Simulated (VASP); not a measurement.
# TiPd3 (Pm-3m) in VASP: relaxation of cell and atoms with r2SCAN

Aim: the relaxation of cell and atoms of TiPd3 with r2SCAN.

Everything below comes from runs of VASP 6.6.1. Logs are shortened: lines on timing, memory, paths and dates and some standing lists are left out, and cuts for length are marked.

## 1. The cell of the first run

It takes space group Pm-3m (No. 221, cubic). Conventional cell: a = 3.820 Å, b = 3.820 Å, c = 3.820 Å, α = 90.00°, β = 90.00°, γ = 90.00°. Ti (site symmetry m-3m) has 12 Pd at 2.70 Å within 3.6 Å. Within 3.6 Å of Pd (site symmetry 4/mmm) lie 4 Ti at 2.70 Å and 8 Pd at 2.70 Å.

## 2. Relaxation of cell and atoms, r2SCAN

POSCAR

```
TiPd3
1.0
    3.8200000000      0.0000000000      0.0000000000
    0.0000000000      3.8200000000      0.0000000000
    0.0000000000      0.0000000000      3.8200000000
Ti Pd
1 3
Direct
    0.0000000000      0.0000000000      0.0000000000
    0.0000000000      0.5000000000      0.5000000000
    0.5000000000      0.0000000000      0.5000000000
    0.5000000000      0.5000000000      0.0000000000
```

INCAR.step1

```
SYSTEM = TiPd3
  ALGO = Normal
  EDIFF = 1E-5
  EDIFFG = -0.005
  ENCUT = 690
  GGA = PE
  GGA_COMPAT = .FALSE.
  IBRION = 2
  ISIF = 3
  ISMEAR = -1
  LASPH = .TRUE.
  LCHARG = .FALSE.
  LREAL = .FALSE.
  LWAVE = .TRUE.
  NELM = 120
  NELMIN = 4
  NSW = 100
  PREC = Accurate
  SIGMA = 0.1
```

INCAR.step2

```
SYSTEM = TiPd3
  ALGO = Normal
  EDIFF = 1E-7
  EDIFFG = -0.01
  ENCUT = 690
  GGA_COMPAT = .FALSE.
  IBRION = 2
  ISIF = 3
  ISMEAR = -1
  ISTART = 1
  LASPH = .TRUE.
  LCHARG = .FALSE.
  LMIXTAU = .TRUE.
  LREAL = .FALSE.
  LWAVE = .FALSE.
  METAGGA = R2SCAN
  NELM = 120
  NELMIN = 4
  NSW = 80
  PREC = Accurate
  SIGMA = 0.1
```

KPOINTS

```
k-points
0
G
  6 6 6
  0 0 0
```

Potentials or basis: VASP PAW PBE potentials, release 64 (Ti_sv, Pd_sv_GW).

Run with:

```
cat potpaw_PBE.64/Ti_sv/POTCAR potpaw_PBE.64/Pd_sv_GW/POTCAR > POTCAR
cp INCAR.step1 INCAR
mpirun -np 1 vasp_std > vasp.out
cp INCAR.step2 INCAR
mpirun -np 1 vasp_std > vasp.out
```

OUTCAR:

```text
SYSTEM = TiPd3
   EDIFF = 1E-7
   EDIFFG = -0.01
   ENCUT = 690
   IBRION = 2
   ISIF = 3
   ISMEAR = -1
   ISTART = 1
   LASPH = .TRUE.
   LREAL = .FALSE.
   METAGGA = R2SCAN
   NELM = 120
   NELMIN = 4
   NSW = 80
   PREC = Accurate

 ion  position               nearest neighbor table
   1  0.000  0.000  0.000-   2 2.70   3 2.70   4 2.70   2 2.70   3 2.70   2 2.70   4 2.70   2 2.70
                             3 2.70   4 2.70   3 2.70   4 2.70
   2  0.000  0.500  0.500-   1 2.70   1 2.70   1 2.70   1 2.70
   3  0.500  0.000  0.500-   1 2.70   1 2.70   1 2.70   1 2.70
   4  0.500  0.500  0.000-   1 2.70   1 2.70   1 2.70   1 2.70

  LATTYP: Found a simple cubic cell.
 ALAT       =     3.8200000000

  Lattice vectors:

 A1 = (   3.8200000000,   0.0000000000,   0.0000000000)
 A2 = (   0.0000000000,   3.8200000000,   0.0000000000)
 A3 = (   0.0000000000,   0.0000000000,   3.8200000000)

Analysis of symmetry for initial positions (statically):
=====================================================================
 Subroutine PRICEL returns:
 Original cell was already a primitive cell.

 Routine SETGRP: Setting up the symmetry group for a
 simple cubic supercell.

 Subroutine GETGRP returns: Found 48 space group operations
 (whereof 48 operations were pure point group operations)
 out of a pool of 48 trial point group operations.

The static configuration has the point symmetry O_h .

Analysis of symmetry for dynamics (positions and initial velocities):
=====================================================================
 Subroutine PRICEL returns:
 Original cell was already a primitive cell.

 Routine SETGRP: Setting up the symmetry group for a
 simple cubic supercell.

 Subroutine GETGRP returns: Found 48 space group operations
 (whereof 48 operations were pure point group operations)
 out of a pool of 48 trial point group operations.

The dynamic configuration has the point symmetry O_h .

 Subroutine INISYM returns: Found 48 space group operations
 (whereof 48 operations are pure point group operations),
 and found     1 'primitive' translations

----------------------------------------------------------------------------------------

                                     Primitive cell

  volume of cell :      55.7430

  direct lattice vectors                    reciprocal lattice vectors
     3.820000000  0.000000000  0.000000000     0.261780105  0.000000000  0.000000000
     0.000000000  3.820000000  0.000000000     0.000000000  0.261780105  0.000000000
     0.000000000  0.000000000  3.820000000     0.000000000  0.000000000  0.261780105

  length of vectors
     3.820000000  3.820000000  3.820000000     0.261780105  0.261780105  0.261780105

  position of ions in fractional coordinates (direct lattice)
     0.000000000  0.000000000  0.000000000
     0.000000000  0.500000000  0.500000000
     0.500000000  0.000000000  0.500000000
     0.500000000  0.500000000  0.000000000

  ion indices of the primitive-cell ions
   primitive index   ion index
                 1           1
                 2           2
                 3           3
                 4           4

----------------------------------------------------------------------------------------

 KPOINTS: k-points

Automatic generation of k-mesh.
 Grid dimensions read from file:
 generate k-points for:    6    6    6

 Generating k-lattice:

  Cartesian coordinates                     Fractional coordinates (reciprocal lattice)
     0.043630017  0.000000000  0.000000000     0.166666667  0.000000000  0.000000000
     0.000000000  0.043630017  0.000000000     0.000000000  0.166666667  0.000000000
     0.000000000  0.000000000  0.043630017     0.000000000  0.000000000  0.166666667

  Length of vectors
     0.043630017  0.043630017  0.043630017

  Shift w.r.t. Gamma in fractional coordinates (k-lattice)
     0.000000000  0.000000000  0.000000000

 Subroutine IBZKPT returns following result:
 ===========================================

 Found     20 irreducible k-points:

 Following reciprocal coordinates:
            Coordinates               Weight
  0.000000  0.000000  0.000000      1.000000
  0.166667  0.000000  0.000000      6.000000
  0.333333  0.000000  0.000000      6.000000
  0.500000  0.000000  0.000000      3.000000
  0.166667  0.166667  0.000000     12.000000
  0.333333  0.166667  0.000000     24.000000
[... 12 lines left out ...]
  0.500000  0.500000  0.333333      6.000000
  0.500000  0.500000  0.500000      1.000000
   k-points           NKPTS =     20   k-points in BZ     NKDIM =     20   number of bands    NBANDS=     39
   number of dos      NEDOS =    301   number of ions     NIONS =      4
   total plane-waves  NPLWV =  46656
   dimension x,y,z NGX =    36 NGY =   36 NGZ =   36
   dimension x,y,z NGXF=    72 NGYF=   72 NGZF=   72
   ions per type =               1   3
   NGX,Y,Z   is equivalent  to a cutoff of  15.67, 15.67, 15.67 a.u.
   NGXF,Y,Z  is equivalent  to a cutoff of  31.33, 31.33, 31.33 a.u.
 SYSTEM =  TiPd3
   PREC   = accura    normal or accurate (medium, high low for compatibility)
   ISTART =      1    job   : 0-new  1-cont  2-samecut
   ICHARG =      0    charge: 1-file 2-atom 10-const
   ISPIN  =      1    spin polarized calculation?
   LNONCOLLINEAR =      F non collinear calculations
   LSORBIT =      F    spin-orbit coupling
   LASPH  =      T    aspherical Exc in radial PAW
   ENCUT  =  690.0 eV  50.71 Ry    7.12 a.u.   8.18  8.18  8.18*2*pi/ulx,y,z
   NELM   =    120;   NELMIN=  4; NELMDL=  0     # of ELM steps
   EDIFF  = 0.1E-06   stopping-criterion for ELM
   LREAL  =      F    real-space projection
   EDIFFG = -.1E-01   stopping-criterion for IOM
   NSW    =     80    number of steps for IOM
   IBRION =      2    ionic relax: 0-MD 1-quasi-New 2-CG
   NFREE  =      1    steps in history (QN), initial steepest desc. (CG)
   ISIF   =      3    stress and relaxation
   ISYM   =      2    0-nonsym 1-usesym 2-fastsym
   POTIM  = 0.5000    time-step for ionic-motion
   TEBEG  =    0.0;   TEEND  =   0.0 temperature during run
   PSTRESS=    0.0 pullay stress
   NELECT =      66.0000    total number of electrons
   NUPDOWN=      -1.0000    fix difference up-down
   EMIN   =  10.00;   EMAX   =-10.00  energy-range for DOS
   EFERMI =   0.00;   METHOD = LEGACY
   ISMEAR =    -1;   SIGMA  =   0.10  broadening in eV -4-tet -1-fermi 0-gaus
   EFERMI_NEDOS =   21; number of points for ismear=-14 and -15
   IALGO  =     38    algorithm
   IMIX   =      4    mixing-type and parameters
     AMIX     =   0.40;   BMIX     =  1.00
     AMIX_MAG =   1.60;   BMIX_MAG =  1.00
  volume/ion in A,a.u.               =      13.94        94.04
  Fermi-wavevector in a.u.,A,eV,Ry     =   1.731913  3.272841 40.810991  2.999523
  Thomas-Fermi vector in A             =   2.806189
   LORBIT       =      0    0 simple, 1 ext, 2 COOP (PROOUT), +10 PAW based schemes
   METAGGA = R2SCAN    functional components
   LHFCALC =     F    Hartree Fock is set to
   AEXX    =    0.0000 exact exchange contribution
   IVDW    =     0    specifies the selected vdW correction
   LEPSILON=     F    determine dielectric tensor
   LRPA    =     F    only Hartree local field effects (RPA)
 conjugate gradient relaxation of ions
 non-spin polarized calculation
  energy-cutoff  :      690.00
  volume of cell :       55.74
 maximum number of plane-waves:      2320
 NGX is ok and might be reduce to    36
   NGX = 17   NGY = 17   NGZ = 17

--------------------------------------- Ionic step        1  -------------------------------------------

 number of electron      66.0000003 magnetization

 Free energy of the ion-electron system (eV)
  ---------------------------------------------------
  ext. energy  EPLUGINS =         0.00000000
  ---------------------------------------------------
  free energy    TOTEN  =       -79.92248143 eV

  energy without entropy =      -79.87302993  energy(sigma->0) =      -79.89775568

 E-fermi :  10.6072     XC(G=0): -14.6570

 val. band max:       10.6058497573   @ k =   0.1667   0.1667   0.0000
 cond. band min:      10.6133543088   @ k =   0.5000   0.5000   0.5000
 fundamental gap:      0.0075045515
 Fermi energy:        10.6071614525

 k-point     1 :       0.0000    0.0000    0.0000
  band No.  band energies     occupation
      1     -77.0979      2.00000
      2     -77.0211      2.00000
      3     -77.0211      2.00000
      4     -49.9323      2.00000
      5     -42.1420      2.00000
      6     -42.1420      2.00000
[... 31 lines left out ...]
     38      13.2956      0.00000
     39      13.2956      0.00000
[... 885 lines left out ...]
 VOLUME and BASIS-vectors are now :
 -----------------------------------------------------------------------------
  energy-cutoff  :      690.00
  volume of cell :       59.24
      direct lattice vectors                 reciprocal lattice vectors
     3.898210955  0.000000000 -0.000000000     0.256527933  0.000000000 -0.000000000
    -0.000000000  3.898210955  0.000000000    -0.000000000  0.256527933 -0.000000000
     0.000000000  0.000000000  3.898210955     0.000000000 -0.000000000  0.256527933

 POSITION                                       TOTAL-FORCE (eV/Angst)
 -----------------------------------------------------------------------------------
      0.00000      0.00000      0.00000         0.000000     -0.000000      0.000000
      0.00000      1.94911      1.94911        -0.000000      0.000000      0.000000
      1.94911      0.00000      1.94911         0.000000      0.000000      0.000000
      1.94911      1.94911      0.00000        -0.000000     -0.000000      0.000000
 -----------------------------------------------------------------------------------
    total drift:                                0.000000      0.000000      0.000000

  FREE ENERGIE OF THE ION-ELECTRON SYSTEM (eV)
  ---------------------------------------------------
  free  energy   TOTEN  =       -80.0567583678 eV

  energy  without entropy=      -80.0017700213  energy(sigma->0) =      -80.02926419

--------------------------------------- Ionic step        4  -------------------------------------------

 number of electron      66.0000022 magnetization

 Free energy of the ion-electron system (eV)
  ---------------------------------------------------
  ext. energy  EPLUGINS =         0.00000000
  ---------------------------------------------------
  free energy    TOTEN  =       -80.05689535 eV

  energy without entropy =      -80.00207172  energy(sigma->0) =      -80.02948354

 E-fermi :   9.6813     XC(G=0): -14.2403

 val. band max:        9.6171267239   @ k =   0.5000   0.0000   0.0000
 cond. band min:       9.6985050051   @ k =   0.1667   0.1667   0.0000
 fundamental gap:      0.0813782812
 Fermi energy:         9.6813332434

 k-point     1 :       0.0000    0.0000    0.0000
  band No.  band energies     occupation
      1     -77.7907      2.00000
      2     -77.7320      2.00000
      3     -77.7320      2.00000
      4     -50.9222      2.00000
      5     -42.8028      2.00000
      6     -42.8028      2.00000
[... 31 lines left out ...]
     38      12.3030      0.00000
     39      12.3030      0.00000
[... 809 lines left out ...]
 VOLUME and BASIS-vectors are now :
 -----------------------------------------------------------------------------
  energy-cutoff  :      690.00
  volume of cell :       59.13
      direct lattice vectors                 reciprocal lattice vectors
     3.895876436  0.000000000 -0.000000000     0.256681652  0.000000000 -0.000000000
    -0.000000000  3.895876436  0.000000000    -0.000000000  0.256681652 -0.000000000
     0.000000000  0.000000000  3.895876436     0.000000000 -0.000000000  0.256681652

 POSITION                                       TOTAL-FORCE (eV/Angst)
 -----------------------------------------------------------------------------------
      0.00000      0.00000      0.00000         0.000000     -0.000000      0.000000
      0.00000      1.94794      1.94794        -0.000000     -0.000000      0.000000
      1.94794      0.00000      1.94794         0.000000      0.000000      0.000000
      1.94794      1.94794      0.00000        -0.000000     -0.000000      0.000000
 -----------------------------------------------------------------------------------
    total drift:                                0.000000      0.000000      0.000000

  FREE ENERGIE OF THE ION-ELECTRON SYSTEM (eV)
  ---------------------------------------------------
  free  energy   TOTEN  =       -80.0568953549 eV

  energy  without entropy=      -80.0020717203  energy(sigma->0) =      -80.02948354

 reached required accuracy - stopping structural energy minimisation
```

Run time: 26 min. Hardware: 1 thread of AMD EPYC 9R45 (Zen 5), shared host; peak memory 0.26 GiB.

Results:

| Property | Result |
| --- | --- |
| Free energy | -80.0569 eV |
| Relaxed volume | 14.78 Å³/atom |
| Relaxed cell | a = 3.896 Å, b = 3.896 Å, c = 3.896 Å, α = 90.00°, β = 90.00°, γ = 90.00° |
| Space group after relaxing (to 0.1 Å) | Pm-3m (No. 221) |
| Energy gained by relaxing | 33.6 meV/atom |
| Ionic steps | 4 |
| Pressure after relaxing | 0.0 GPa |
| Band gap on the k mesh | zero (bands 33 and 34 overlap by 1.32 eV) |

The path:
| step | energy change (eV) | largest force (eV/Å) | pressure (GPa) | volume (Å³) |
| --- | --- | --- | --- | --- |
| 1 | 0.0000 | 0.0000 | 13.43 | 55.74 |
| 2 | 0.2364 | 0.0000 | -16.28 | 65.71 |
| 3 | -0.1343 | 0.0000 | -0.39 | 59.24 |
| 4 | -0.1344 | 0.0000 | -0.03 | 59.13 |

Final structure:
```
Ti Pd
1.0
     3.89588    0.00000    0.00000
     0.00000    3.89588    0.00000
     0.00000    0.00000    3.89588
Ti Pd
1 3
Direct
  0.00000 0.00000 0.00000
  0.00000 0.50000 0.50000
  0.50000 0.00000 0.50000
  0.50000 0.50000 0.00000
```

Caveat: the PAW data sets were made with another functional, which shifts forces and pressure a little.

The gap in the log of VASP goes by the Fermi energy; the results here count the filled bands.